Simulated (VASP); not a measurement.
# TaTc (Pm-3m) in VASP: notebook

Runs on TaTc. Level: r2SCAN. Tasks: single point.

All numbers are computed with VASP 6.6.1; they aren't measurements. Logs are shortened: lines on timing, memory, paths and dates and some standing lists are left out, and cuts for length are marked.

### 1 The cell of the first run

The structure is cubic, space group Pm-3m (No. 221). Conventional cell: a = 3.171 Å, b = 3.171 Å, c = 3.171 Å, α = 90.00°, β = 90.00°, γ = 90.00°. Ta (site symmetry m-3m) has 8 Tc at 2.75 Å and 6 Ta at 3.17 Å within 3.6 Å. Within 3.6 Å of Tc (site symmetry m-3m) lie 8 Ta at 2.75 Å and 6 Tc at 3.17 Å.

### 2 Single point, r2SCAN

POSCAR

```
TaTc
1.0
    3.1708413228      0.0000000000      0.0000000000
    0.0000000000      3.1708413228      0.0000000000
    0.0000000000      0.0000000000      3.1708413228
Ta Tc
1 1
Direct
    0.0000000000      0.0000000000      0.0000000000
    0.5000000000      0.5000000000      0.5000000000
```

INCAR.step1

```
  PREC = Accurate
  ENCUT = 520
  ISMEAR = -1
  SIGMA = 0.1
  LREAL = False
  LASPH = True
  NELM = 100
  NBANDS = 19
  GGA = PE
  ALGO = Normal
  EDIFF = 1E-4
  LWAVE = True
  LCHARG = False
```

INCAR.step2

```
  PREC = Accurate
  ENCUT = 520
  EDIFF = 1E-6
  ISMEAR = -1
  SIGMA = 0.1
  LREAL = False
  LASPH = True
  NELM = 100
  ALGO = Normal
  ISIF = 2
  LWAVE = False
  LCHARG = True
  METAGGA = R2SCAN
  LMIXTAU = True
  LELF = True
  LVHAR = True
  NBANDS = 19
  ISTART = 1
```

KPOINTS

```
Automatic mesh
0
Gamma
  10 10 10
```

Potentials or basis: VASP PAW PBE potentials, release 64 (Ta_pv, Tc_pv).

Command:

```console
$ cat potpaw_PBE.64/Ta_pv/POTCAR potpaw_PBE.64/Tc_pv/POTCAR > POTCAR
$ cp INCAR.step1 INCAR
$ mpirun -np 1 vasp_std > vasp.out
$ cp INCAR.step2 INCAR
$ mpirun -np 1 vasp_std > vasp.out
```

OUTCAR:

```text
PREC = Accurate
   ENCUT = 520
   EDIFF = 1E-6
   ISMEAR = -1
   LREAL = False
   LASPH = True
   NELM = 100
   ISIF = 2
   METAGGA = R2SCAN
   ISTART = 1

 ion  position               nearest neighbor table
   1  0.000  0.000  0.000-   2 2.75   2 2.75   2 2.75   2 2.75   2 2.75   2 2.75   2 2.75   2 2.75

   2  0.500  0.500  0.500-   1 2.75   1 2.75   1 2.75   1 2.75   1 2.75   1 2.75   1 2.75   1 2.75

  LATTYP: Found a simple cubic cell.
 ALAT       =     3.1708413228

  Lattice vectors:

 A1 = (   3.1708413228,   0.0000000000,   0.0000000000)
 A2 = (   0.0000000000,   3.1708413228,   0.0000000000)
 A3 = (   0.0000000000,   0.0000000000,   3.1708413228)

Analysis of symmetry for initial positions (statically):
=====================================================================
 Subroutine PRICEL returns:
 Original cell was already a primitive cell.

 Routine SETGRP: Setting up the symmetry group for a
 simple cubic supercell.

 Subroutine GETGRP returns: Found 48 space group operations
 (whereof 48 operations were pure point group operations)
 out of a pool of 48 trial point group operations.

The static configuration has the point symmetry O_h .

Analysis of symmetry for dynamics (positions and initial velocities):
=====================================================================
 Subroutine PRICEL returns:
 Original cell was already a primitive cell.

 Routine SETGRP: Setting up the symmetry group for a
 simple cubic supercell.

 Subroutine GETGRP returns: Found 48 space group operations
 (whereof 48 operations were pure point group operations)
 out of a pool of 48 trial point group operations.

The dynamic configuration has the point symmetry O_h .

 Subroutine INISYM returns: Found 48 space group operations
 (whereof 48 operations are pure point group operations),
 and found     1 'primitive' translations

----------------------------------------------------------------------------------------

                                     Primitive cell

  volume of cell :      31.8804

  direct lattice vectors                    reciprocal lattice vectors
     3.170841323  0.000000000  0.000000000     0.315373713  0.000000000  0.000000000
     0.000000000  3.170841323  0.000000000     0.000000000  0.315373713  0.000000000
     0.000000000  0.000000000  3.170841323     0.000000000  0.000000000  0.315373713

  length of vectors
     3.170841323  3.170841323  3.170841323     0.315373713  0.315373713  0.315373713

  position of ions in fractional coordinates (direct lattice)
     0.000000000  0.000000000  0.000000000
     0.500000000  0.500000000  0.500000000

  ion indices of the primitive-cell ions
   primitive index   ion index
                 1           1
                 2           2

----------------------------------------------------------------------------------------

 KPOINTS: Automatic mesh

Automatic generation of k-mesh.
 Grid dimensions read from file:
 generate k-points for:   10   10   10

 Generating k-lattice:

  Cartesian coordinates                     Fractional coordinates (reciprocal lattice)
     0.031537371  0.000000000  0.000000000     0.100000000  0.000000000  0.000000000
     0.000000000  0.031537371  0.000000000     0.000000000  0.100000000  0.000000000
     0.000000000  0.000000000  0.031537371     0.000000000  0.000000000  0.100000000

  Length of vectors
     0.031537371  0.031537371  0.031537371

  Shift w.r.t. Gamma in fractional coordinates (k-lattice)
     0.000000000  0.000000000  0.000000000

 Subroutine IBZKPT returns following result:
 ===========================================

 Found     56 irreducible k-points:

 Following reciprocal coordinates:
            Coordinates               Weight
  0.000000  0.000000  0.000000      1.000000
  0.100000  0.000000  0.000000      6.000000
  0.200000  0.000000  0.000000      6.000000
  0.300000  0.000000  0.000000      6.000000
  0.400000  0.000000  0.000000      6.000000
  0.500000  0.000000  0.000000      3.000000
[... 16 lines left out ...]
  0.200000  0.100000  0.100000     24.000000
  0.300000  0.100000  0.100000     24.000000
 [... further k-points ...]
   k-points           NKPTS =     56   k-points in BZ     NKDIM =     56   number of bands    NBANDS=     19
   number of dos      NEDOS =    301   number of ions     NIONS =      2
   total plane-waves  NPLWV =  13824
   dimension x,y,z NGX =    24 NGY =   24 NGZ =   24
   dimension x,y,z NGXF=    48 NGYF=   48 NGZF=   48
   ions per type =               1   1
   NGX,Y,Z   is equivalent  to a cutoff of  12.58, 12.58, 12.58 a.u.
   NGXF,Y,Z  is equivalent  to a cutoff of  25.17, 25.17, 25.17 a.u.
 SYSTEM =  unknown system
   PREC   = accura    normal or accurate (medium, high low for compatibility)
   ISTART =      1    job   : 0-new  1-cont  2-samecut
   ICHARG =      0    charge: 1-file 2-atom 10-const
   ISPIN  =      1    spin polarized calculation?
   LNONCOLLINEAR =      F non collinear calculations
   LSORBIT =      F    spin-orbit coupling
   LASPH  =      T    aspherical Exc in radial PAW
   ENCUT  =  520.0 eV  38.22 Ry    6.18 a.u.   5.90  5.90  5.90*2*pi/ulx,y,z
   NELM   =    100;   NELMIN=  2; NELMDL=  0     # of ELM steps
   EDIFF  = 0.1E-05   stopping-criterion for ELM
   LREAL  =      F    real-space projection
   EDIFFG = 0.1E-04   stopping-criterion for IOM
   NSW    =      0    number of steps for IOM
   IBRION =     -1    ionic relax: 0-MD 1-quasi-New 2-CG
   NFREE  =      0    steps in history (QN), initial steepest desc. (CG)
   ISIF   =      2    stress and relaxation
   ISYM   =      2    0-nonsym 1-usesym 2-fastsym
   POTIM  = 0.5000    time-step for ionic-motion
   TEBEG  =    0.0;   TEEND  =   0.0 temperature during run
   PSTRESS=    0.0 pullay stress
   NELECT =      24.0000    total number of electrons
   NUPDOWN=      -1.0000    fix difference up-down
   EMIN   =  10.00;   EMAX   =-10.00  energy-range for DOS
   EFERMI =   0.00;   METHOD = LEGACY
   ISMEAR =    -1;   SIGMA  =   0.10  broadening in eV -4-tet -1-fermi 0-gaus
   EFERMI_NEDOS =   21; number of points for ismear=-14 and -15
   IALGO  =     38    algorithm
   IMIX   =      4    mixing-type and parameters
     AMIX     =   0.40;   BMIX     =  1.00
     AMIX_MAG =   1.60;   BMIX_MAG =  1.00
  volume/ion in A,a.u.               =      15.94       107.57
  Fermi-wavevector in a.u.,A,eV,Ry     =   1.489261  2.814295 30.176327  2.217897
  Thomas-Fermi vector in A             =   2.602192
   LORBIT       =      0    0 simple, 1 ext, 2 COOP (PROOUT), +10 PAW based schemes
   METAGGA = R2SCAN    functional components
   LHFCALC =     F    Hartree Fock is set to
   AEXX    =    0.0000 exact exchange contribution
   IVDW    =     0    specifies the selected vdW correction
   LEPSILON=     F    determine dielectric tensor
   LRPA    =     F    only Hartree local field effects (RPA)
 non-spin polarized calculation
  energy-cutoff  :      520.00
  volume of cell :       31.88
 maximum number of plane-waves:       912
 NGX is ok and might be reduce to    24
   NGX = 11   NGY = 11   NGZ = 11

 number of electron      23.9999997 magnetization

 Free energy of the ion-electron system (eV)
  ---------------------------------------------------
  ext. energy  EPLUGINS =         0.00000000
  ---------------------------------------------------
  free energy    TOTEN  =       -75.69808417 eV

  energy without entropy =      -75.68236359  energy(sigma->0) =      -75.69022388

 E-fermi :   9.2056     XC(G=0): -14.4651

 val. band max:        9.1703254753   @ k =   0.5000   0.4000   0.0000
 cond. band min:       9.2179856613   @ k =   0.5000   0.0000   0.0000
 fundamental gap:      0.0476601859
 Fermi energy:         9.2055957786

 k-point     1 :       0.0000    0.0000    0.0000
  band No.  band energies     occupation
      1     -30.7758      2.00000
      2     -30.7758      2.00000
      3     -30.7758      2.00000
      4     -26.3556      2.00000
      5     -26.3556      2.00000
      6     -26.3556      2.00000
[... 11 lines left out ...]
     18      18.3967      0.00000
     19      18.3967      0.00000

 k-point     2 :       0.1000    0.0000    0.0000
  band No.  band energies     occupation
      1     -30.7898      2.00000
      2     -30.7708      2.00000
      3     -30.7708      2.00000
      4     -26.3941      2.00000
      5     -26.3588      2.00000
      6     -26.3588      2.00000
[... 11 lines left out ...]
     18      17.7184      0.00000
     19      19.4652      0.00000

 k-point     3 :       0.2000    0.0000    0.0000
  band No.  band energies     occupation
      1     -30.8263      2.00000
      2     -30.7577      2.00000
      3     -30.7577      2.00000
      4     -26.4937      2.00000
      5     -26.3672      2.00000
      6     -26.3672      2.00000
[... 11 lines left out ...]
     18      16.2781      0.00000
     19      20.0475      0.00000

 k-point     4 :       0.3000    0.0000    0.0000
  band No.  band energies     occupation
      1     -30.8709      2.00000
      2     -30.7413      2.00000
      3     -30.7413      2.00000
      4     -26.6149      2.00000
      5     -26.3776      2.00000
      6     -26.3776      2.00000
[... 11 lines left out ...]
     18      14.9981      0.00000
     19      20.0477      0.00000

 k-point     5 :       0.4000    0.0000    0.0000
  band No.  band energies     occupation
      1     -30.9065      2.00000
      2     -30.7280      2.00000
      3     -30.7280      2.00000
      4     -26.7114      2.00000
      5     -26.3862      2.00000
      6     -26.3862      2.00000
[... 11 lines left out ...]
     18      14.5445      0.00000
     19      20.0476      0.00000
[... 334 lines left out ...]
      2     -30.9823      2.00000
      3     -30.7032      2.00000
      4     -26.5860      2.00000
      5     -26.5860      2.00000
      6     -26.3543      2.00000
[... 11 lines left out ...]
     18      15.0237      0.00000
     19      19.8195      0.00000

 k-point    22 :       0.1000    0.1000    0.1000
  band No.  band energies     occupation
      1     -30.7898      2.00000
      2     -30.7898      2.00000
      3     -30.7663      2.00000
      4     -26.4236      2.00000
      5     -26.3829      2.00000
      6     -26.3829      2.00000
[... 11 lines left out ...]
     18      19.3247      0.00000
     19      19.3247      0.00000

 k-point    23 :       0.2000    0.1000    0.1000
  band No.  band energies     occupation
      1     -30.8287      2.00000
      2     -30.7757      2.00000
      3     -30.7628      2.00000
      4     -26.4977      2.00000
      5     -26.3955      2.00000
      6     -26.3924      2.00000
[... 11 lines left out ...]
     18      17.8403      0.00000
     19      20.0423      0.00000

 k-point    24 :       0.3000    0.1000    0.1000
  band No.  band energies     occupation
      1     -30.8768      2.00000
      2     -30.7582      2.00000
      3     -30.7582      2.00000
      4     -26.6021      2.00000
      5     -26.4044      2.00000
      6     -26.3964      2.00000
[... 11 lines left out ...]
     18      16.2437      0.00000
     19      20.0460      0.00000

 [... further k-points ...]

------------------------ aborting loop because EDIFF is reached ----------------------------------------

  FORCE on cell =-STRESS in cart. coord.  units (eV):
  Direction    XX          YY          ZZ          XY          YZ          ZX
  --------------------------------------------------------------------------------------
  -------------------------------------------------------------------------------------
  Total        0.1545651      0.1545651      0.1545651     -0.0000000     -0.0000000     -0.0000000
  in kB        7.7678067      7.7678067      7.7678067     -0.0000000     -0.0000000     -0.0000000
  external PRESSURE =       7.7678067 kB  Pullay stress =       0.0000000 kB

 VOLUME and BASIS-vectors are now :
 -----------------------------------------------------------------------------
  energy-cutoff  :      520.00
  volume of cell :       31.88
      direct lattice vectors                 reciprocal lattice vectors
     3.170841323  0.000000000  0.000000000     0.315373713  0.000000000  0.000000000
     0.000000000  3.170841323  0.000000000     0.000000000  0.315373713  0.000000000
     0.000000000  0.000000000  3.170841323     0.000000000  0.000000000  0.315373713

 POSITION                                       TOTAL-FORCE (eV/Angst)
 -----------------------------------------------------------------------------------
      0.00000      0.00000      0.00000         0.000000      0.000000      0.000000
      1.58542      1.58542      1.58542         0.000000      0.000000      0.000000
 -----------------------------------------------------------------------------------
    total drift:                                0.000000      0.000000     -0.000000

  FREE ENERGIE OF THE ION-ELECTRON SYSTEM (eV)
  ---------------------------------------------------
  free  energy   TOTEN  =       -75.6980841665 eV

  energy  without entropy=      -75.6823635926  energy(sigma->0) =      -75.69022388
```

Run time: 66 s. Hardware: 1 thread of AMD EPYC 9R45 (Zen 5), shared host; peak memory 0.14 GiB.

What came out:

* Free energy: -75.6981 eV
* Pressure: 0.8 GPa
* Band gap on the k mesh: zero (bands 12 and 13 overlap by 1.73 eV)

Caveat: the PAW data sets were made with another functional, which shifts forces and pressure a little; spin-orbit coupling is left out, which moves the levels of the heavy elements.

(Continued in part 2 of 2.)

The gap in the log of VASP goes by the Fermi energy; the results here count the filled bands.